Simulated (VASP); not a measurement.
# Ta2O5 (Pmmm) in VASP: notebook

Ta2O5 is run at these levels: PBEsol; tasks: single point, relaxation of shape and atoms at fixed volume.

Everything below comes from runs of VASP 6.6.1. Logs are shortened: lines on timing, memory, paths and dates and some standing lists are left out, and cuts for length are marked.

### Step 1. The cell of the first run

Symmetry: Pmmm, No. 47, orthorhombic system. Conventional cell: a = 3.582 Å, b = 3.741 Å, c = 5.984 Å, α = 90.00°, β = 90.00°, γ = 90.00°. Ta (site symmetry mmm) has 6 O at 1.87 to 2.08 Å within 2.5 Å. Within 2.4 Å of Ta (site symmetry mmm) lie 6 O at 1.79 to 1.94 Å. O (site symmetry mm2) has 3 Ta at 1.94 to 2.08 Å and 9 O at 2.11 to 2.80 Å within 2.8 Å. O (site symmetry mmm) has 2 Ta at 1.87 Å within 2.5 Å. Within 2.4 Å of O (site symmetry mmm) lie 2 Ta at 1.79 Å. O (site symmetry mmm) has 2 Ta at 1.87 Å and 8 O at 2.59 to 2.69 Å within 2.7 Å.

### Step 2. Single point, PBEsol (11.45 Å³/atom)

Input file INCAR:

```
PREC     = Accurate       # precision mode
ENCUT    = 520            # plane-wave cutoff, eV
EDIFF    = 1E-6           # SCF threshold, eV
ISMEAR   = 0              # smearing method
SIGMA    = 0.02           # smearing width, eV
LREAL    = False          # projectors in reciprocal space
LASPH    = True           # aspherical terms in the spheres
NELM     = 80             # most SCF steps
ALGO     = Normal         # electronic algorithm
ISIF     = 2              # what is computed and relaxed
LWAVE    = False          # write WAVECAR
LCHARG   = False          # write CHGCAR
GGA      = PS             # functional
NBANDS   = 35             # bands
```

Input file KPOINTS:

```
Automatic mesh
0
Gamma
  10 10 6
```

Input file POSCAR:

```
Ta2O5
1.0
    3.5819849136      0.0000000000      0.0000000000
    0.0000000000      3.7405278784      0.0000000000
    0.0000000000      0.0000000000      5.9841551551
Ta O
2 5
Direct
    0.5000000000      0.0000000000      0.5000000000
    0.0000000000      0.0000000000      0.0000000000
    0.0000000000      0.0000000000      0.3235179642
    0.0000000000      0.0000000000      0.6764820358
    0.5000000000      0.5000000000      0.5000000000
    0.5000000000      0.0000000000      0.0000000000
    0.0000000000      0.5000000000      0.0000000000
```

Potentials or basis: VASP PAW PBE potentials, release 64 (Ta_pv, O).

Command:

```
> cat potpaw_PBE.64/Ta_pv/POTCAR potpaw_PBE.64/O/POTCAR > POTCAR
> mpirun -np 1 vasp_std > vasp.out
```

OUTCAR:

```text
PREC = Accurate
   ENCUT = 520
   EDIFF = 1E-6
   ISMEAR = 0
   LREAL = False
   LASPH = True
   NELM = 80
   ISIF = 2
   GGA = PS

 ion  position               nearest neighbor table
   1  0.500  0.000  0.500-   5 1.87   5 1.87   3 2.08   4 2.08   3 2.08   4 2.08   2 3.49   2 3.49
                             2 3.49   2 3.49
   2  0.000  0.000  0.000-   6 1.79   6 1.79   7 1.87   7 1.87   3 1.94   4 1.94   1 3.49   1 3.49
                             1 3.49   1 3.49
   3  0.000  0.000  0.324-   2 1.94   1 2.08   1 2.08
   4  0.000  0.000  0.676-   2 1.94   1 2.08   1 2.08
   5  0.500  0.500  0.500-   1 1.87   1 1.87
   6  0.500  0.000  0.000-   2 1.79   2 1.79
   7  0.000  0.500  0.000-   2 1.87   2 1.87

  LATTYP: Found a simple orthorhombic cell.
 ALAT       =     3.5819849136
 B/A-ratio  =     1.0442612039
 C/A-ratio  =     1.6706254491

  Lattice vectors:

 A1 = (   3.5819849136,   0.0000000000,   0.0000000000)
 A2 = (   0.0000000000,   3.7405278784,   0.0000000000)
 A3 = (   0.0000000000,   0.0000000000,   5.9841551551)

Analysis of symmetry for initial positions (statically):
=====================================================================
 Subroutine PRICEL returns:
 Original cell was already a primitive cell.

 Routine SETGRP: Setting up the symmetry group for a
 simple orthorhombic supercell.

 Subroutine GETGRP returns: Found  8 space group operations
 (whereof  8 operations were pure point group operations)
 out of a pool of  8 trial point group operations.

The static configuration has the point symmetry D_2h.

Analysis of symmetry for dynamics (positions and initial velocities):
=====================================================================
 Subroutine PRICEL returns:
 Original cell was already a primitive cell.

 Routine SETGRP: Setting up the symmetry group for a
 simple orthorhombic supercell.

 Subroutine GETGRP returns: Found  8 space group operations
 (whereof  8 operations were pure point group operations)
 out of a pool of  8 trial point group operations.

The dynamic configuration has the point symmetry D_2h.

 Subroutine INISYM returns: Found  8 space group operations
 (whereof  8 operations are pure point group operations),
 and found     1 'primitive' translations

----------------------------------------------------------------------------------------
[... 106 lines left out ...]
   NSW    =      0    number of steps for IOM
   IBRION =     -1    ionic relax: 0-MD 1-quasi-New 2-CG
   NFREE  =      0    steps in history (QN), initial steepest desc. (CG)
   ISIF   =      2    stress and relaxation
   ISYM   =      2    0-nonsym 1-usesym 2-fastsym
   POTIM  = 0.5000    time-step for ionic-motion
   TEBEG  =    0.0;   TEEND  =   0.0 temperature during run
   PSTRESS=    0.0 pullay stress
   NELECT =      52.0000    total number of electrons
   NUPDOWN=      -1.0000    fix difference up-down
   EMIN   =  10.00;   EMAX   =-10.00  energy-range for DOS
   EFERMI =   0.00;   METHOD = LEGACY
   ISMEAR =     0;   SIGMA  =   0.02  broadening in eV -4-tet -1-fermi 0-gaus
   EFERMI_NEDOS =   21; number of points for ismear=-14 and -15
   IALGO  =     38    algorithm
   IMIX   =      4    mixing-type and parameters
     AMIX     =   0.40;   BMIX     =  1.00
     AMIX_MAG =   1.60;   BMIX_MAG =  1.00
  volume/ion in A,a.u.               =      11.45        77.30
  Fermi-wavevector in a.u.,A,eV,Ry     =   1.417064  2.677863 27.321454  2.008070
  Thomas-Fermi vector in A             =   2.538333
   LORBIT       =      0    0 simple, 1 ext, 2 COOP (PROOUT), +10 PAW based schemes
   GGA     = PS    functional components
   LHFCALC =     F    Hartree Fock is set to
   AEXX    =    0.0000 exact exchange contribution
   IVDW    =     0    specifies the selected vdW correction
   LEPSILON=     F    determine dielectric tensor
   LRPA    =     F    only Hartree local field effects (RPA)
 non-spin polarized calculation
 Gauss-broadening in eV      SIGMA  =   0.02
  energy-cutoff  :      520.00
  volume of cell :       80.18
 maximum number of plane-waves:      2182
 NGX is ok and might be reduce to    28
   NGX = 13   NGY = 13   NGZ = 23

 number of electron      51.9999985 magnetization

 Free energy of the ion-electron system (eV)
  ---------------------------------------------------
  ext. energy  EPLUGINS =         0.00000000
  ---------------------------------------------------
  free energy    TOTEN  =       -67.71849555 eV

  energy without entropy =      -67.71849555  energy(sigma->0) =      -67.71849555

 E-fermi :   3.4482     XC(G=0): -11.3438

 val. band max:        3.3195118663   @ k =   0.5000   0.5000   0.0000
 cond. band min:       3.7363641128   @ k =   0.5000   0.0000   0.0000
 fundamental gap:      0.4168522465
 Fermi energy:         3.4482151179

 k-point     1 :       0.0000    0.0000    0.0000
  band No.  band energies     occupation
      1     -32.9698      2.00000
      2     -32.7648      2.00000
      3     -32.5579      2.00000
      4     -30.8040      2.00000
      5     -30.6495      2.00000
      6     -30.3351      2.00000
[... 901 lines left out ...]
     34      12.5493      0.00000
     35      12.7943      0.00000

 [... further k-points ...]

------------------------ aborting loop because EDIFF is reached ----------------------------------------

  FORCE on cell =-STRESS in cart. coord.  units (eV):
  Direction    XX          YY          ZZ          XY          YZ          ZX
  --------------------------------------------------------------------------------------
  -------------------------------------------------------------------------------------
  Total       18.7101883     18.8418809     18.1479409      0.0000000      0.0000000      0.0000000
  in kB      373.8774281    376.5089830    362.6422864      0.0000000      0.0000000      0.0000000
  external PRESSURE =     371.0095658 kB  Pullay stress =       0.0000000 kB

 VOLUME and BASIS-vectors are now :
 -----------------------------------------------------------------------------
  energy-cutoff  :      520.00
  volume of cell :       80.18
      direct lattice vectors                 reciprocal lattice vectors
     3.581984914  0.000000000  0.000000000     0.279174822  0.000000000  0.000000000
     0.000000000  3.740527878  0.000000000     0.000000000  0.267341945  0.000000000
     0.000000000  0.000000000  5.984155155     0.000000000  0.000000000  0.167107967

 POSITION                                       TOTAL-FORCE (eV/Angst)
 -----------------------------------------------------------------------------------
      1.79099      0.00000      2.99208         0.000000      0.000000      0.000000
      0.00000      0.00000      0.00000         0.000000      0.000000      0.000000
      0.00000      0.00000      1.93598        -0.000000     -0.000000      0.052952
      0.00000      0.00000      4.04817         0.000000      0.000000     -0.052952
      1.79099      1.87026      2.99208         0.000000      0.000000      0.000000
      1.79099      0.00000      0.00000         0.000000      0.000000      0.000000
      0.00000      1.87026      0.00000         0.000000      0.000000      0.000000
 -----------------------------------------------------------------------------------
    total drift:                                0.000000      0.000000      0.000000

  FREE ENERGIE OF THE ION-ELECTRON SYSTEM (eV)
  ---------------------------------------------------
  free  energy   TOTEN  =       -67.7184955531 eV

  energy  without entropy=      -67.7184955531  energy(sigma->0) =      -67.71849555
```

OSZICAR:

```text
N       E                     dE             d eps       ncg     rms          rms(c)
DAV:   1     0.472245638892E+03    0.47225E+03   -0.29401E+04 10080   0.151E+03
DAV:   2    -0.488428554222E+02   -0.52109E+03   -0.50317E+03 12146   0.430E+02
DAV:   3    -0.817756828957E+02   -0.32933E+02   -0.32759E+02 11945   0.111E+02
DAV:   4    -0.821669231472E+02   -0.39124E+00   -0.39079E+00 12017   0.132E+01
DAV:   5    -0.821716116718E+02   -0.46885E-02   -0.46879E-02 11863   0.140E+00    0.600E+01
DAV:   6    -0.681768531501E+02    0.13995E+02   -0.54592E+01 11747   0.494E+01    0.236E+01
DAV:   7    -0.678399601482E+02    0.33689E+00   -0.27524E+00 11854   0.107E+01    0.141E+01
DAV:   8    -0.677341786938E+02    0.10578E+00   -0.38947E-01 11723   0.475E+00    0.166E+00
DAV:   9    -0.677201200366E+02    0.14059E-01   -0.42072E-02 11381   0.153E+00    0.505E-01
DAV:  10    -0.677183186009E+02    0.18014E-02   -0.12578E-02 11633   0.767E-01    0.276E-01
DAV:  11    -0.677184385893E+02   -0.11999E-03   -0.13693E-03 11451   0.238E-01    0.106E-01
DAV:  12    -0.677184962572E+02   -0.57668E-04   -0.16035E-04 12470   0.911E-02    0.435E-02
DAV:  13    -0.677184941109E+02    0.21464E-05   -0.57729E-05 11713   0.513E-02    0.995E-03
DAV:  14    -0.677184956525E+02   -0.15416E-05   -0.76220E-06 10637   0.167E-02    0.436E-03
DAV:  15    -0.677184955531E+02    0.99393E-07   -0.49914E-07  6159   0.538E-03
   1 F= -.67718496E+02 E0= -.67718496E+02  d E =-.943932E-22
```

stdout:

```text
POSCAR found type information on POSCAR TaO
 POSCAR found :  2 types and       7 ions
 scaLAPACK will be used
 -----------------------------------------------------------------------------
|                                                                             |
|                                                                             |
|     You enforced a specific xc type in the INCAR file but a different       |
|     I HOPE YOU KNOW WHAT YOU ARE DOING!                                     |
|                                                                             |
 -----------------------------------------------------------------------------

 LDA part: xc-table for (Slater+PW92), standard interpolation
 POSCAR, INCAR and KPOINTS ok, starting setup
 FFT: planning ... GRIDC
 FFT: planning ... GRID_SOFT
 FFT: planning ... GRID
 WAVECAR not read
 entering main loop
```

Wall time 3.9 min (1 thread of Intel Xeon Platinum 8488C (Sapphire Rapids), shared host); peak memory 0.41 GiB.

Results:

```yaml
Free_energy: -67.7185 eV
Pressure: 37.1 GPa
Largest_force: 0.053 eV/Å
Band_gap_on_the_k_mesh: 0.42 eV (least direct gap 0.54 eV)
```

Forces in eV/Å, atoms in the order of the input:
```
Ta   0.000  0.000  0.000
Ta   0.000  0.000  0.000
O    0.000  0.000  0.053
O    0.000  0.000 -0.053
O    0.000  0.000  0.000
O    0.000  0.000  0.000
O    0.000  0.000  0.000
```

Stress tensor (GPa, compression positive):
```
37.39  0.00  0.00
 0.00 37.65  0.00
 0.00  0.00 36.26
```

Caveat: the cell stands under pressure; the PAW data sets were made with another functional, which shifts forces and pressure a little; spin-orbit coupling is left out, which moves the levels of the heavy elements. A k mesh can miss the band edges.

### Step 3. Single point, PBEsol (11.84 Å³/atom)

This run uses another cell than the first one, of 11.84 Å³/atom.

Input file INCAR:

```
PREC = Accurate
ENCUT = 520
EDIFF = 1E-6
ISMEAR = 0
SIGMA = 0.02
LREAL = False
LASPH = True
NELM = 100
ALGO = Normal
ISIF = 2
LWAVE = False
LCHARG = False
GGA = PS
NBANDS = 35
```

Input file KPOINTS:

```
regular mesh
0
Gamma
  10 10 6
```

Input file POSCAR:

```
Ta2O5
1.0
    3.6063339819      0.0000000000      0.0000000000
    0.0000000000      3.7726653201      0.0000000000
    0.0000000000      0.0000000000      6.0940216060
Ta O
2 5
Direct
    0.5000000000      0.0000000000      0.5000000000
    0.0000000000      0.0000000000      0.0000000000
    0.0000000000      0.0000000000      0.3227122220
    0.0000000000      0.0000000000      0.6772877780
    0.5000000000      0.5000000000      0.5000000000
    0.5000000000      0.0000000000      0.0000000000
    0.0000000000      0.5000000000      0.0000000000
```

Potentials or basis: VASP PAW PBE potentials, release 64 (Ta_pv, O).

Command:

```
> cat potpaw_PBE.64/Ta_pv/POTCAR potpaw_PBE.64/O/POTCAR > POTCAR
> mpirun -np 1 vasp_std > vasp.out
```

It took 3.6 min on 1 thread of Intel Xeon Platinum 8488C (Sapphire Rapids), shared host; peak memory 0.42 GiB.

The run converged. Its results:

- Free energy: -68.2509 eV
- Pressure: 25.6 GPa
- Largest force: 0.038 eV/Å
- Band gap on the k mesh: 0.37 eV (least direct gap 0.51 eV)

Forces in eV/Å, atoms in the order of the input:
```
Ta   0.000  0.000  0.000
Ta   0.000  0.000  0.000
O    0.000  0.000  0.038
O    0.000  0.000 -0.038
O    0.000  0.000  0.000
O    0.000  0.000  0.000
O    0.000  0.000  0.000
```

Stress tensor (GPa, compression positive):
```
25.91  0.00  0.00
 0.00 26.11  0.00
 0.00  0.00 24.90
```

Levels at points of the mesh, in eV from the valence-band top:
```
           k point  band 23  band 24  band 25  band 26  band 27  band 28  band 29  band 30
(0.00, 0.00, 0.00)    -1.63    -0.83    -0.72    -0.68     0.56     0.95     1.42     2.32
(0.50, 0.00, 0.00)    -2.15    -1.86    -1.31    -1.01     0.37     0.43     2.82     3.85
(0.00, 0.50, 0.00)    -2.75    -1.42    -1.07    -0.83     0.88     2.40     4.37     4.45
(0.50, 0.50, 0.00)    -2.03    -1.71    -0.95     0.00     0.51     3.96     3.99     5.01
(0.00, 0.00, 0.50)    -1.90    -1.54    -0.73    -0.70     0.97     1.59     1.77     2.41
(0.50, 0.00, 0.50)    -2.37    -1.73    -1.40    -0.87     0.46     1.05     1.67     3.72
(0.00, 0.50, 0.50)    -2.81    -1.78    -1.61    -1.47     1.82     3.15     4.38     4.47
(0.50, 0.50, 0.50)    -3.58    -2.61    -0.96     0.00     1.16     3.82     4.02     4.89
```

Caveat: the cell stands under pressure; the PAW data sets were made with another functional, which shifts forces and pressure a little; spin-orbit coupling is left out, which moves the levels of the heavy elements. A k mesh can miss the band edges.

(Part 1 of 2 ends here.)
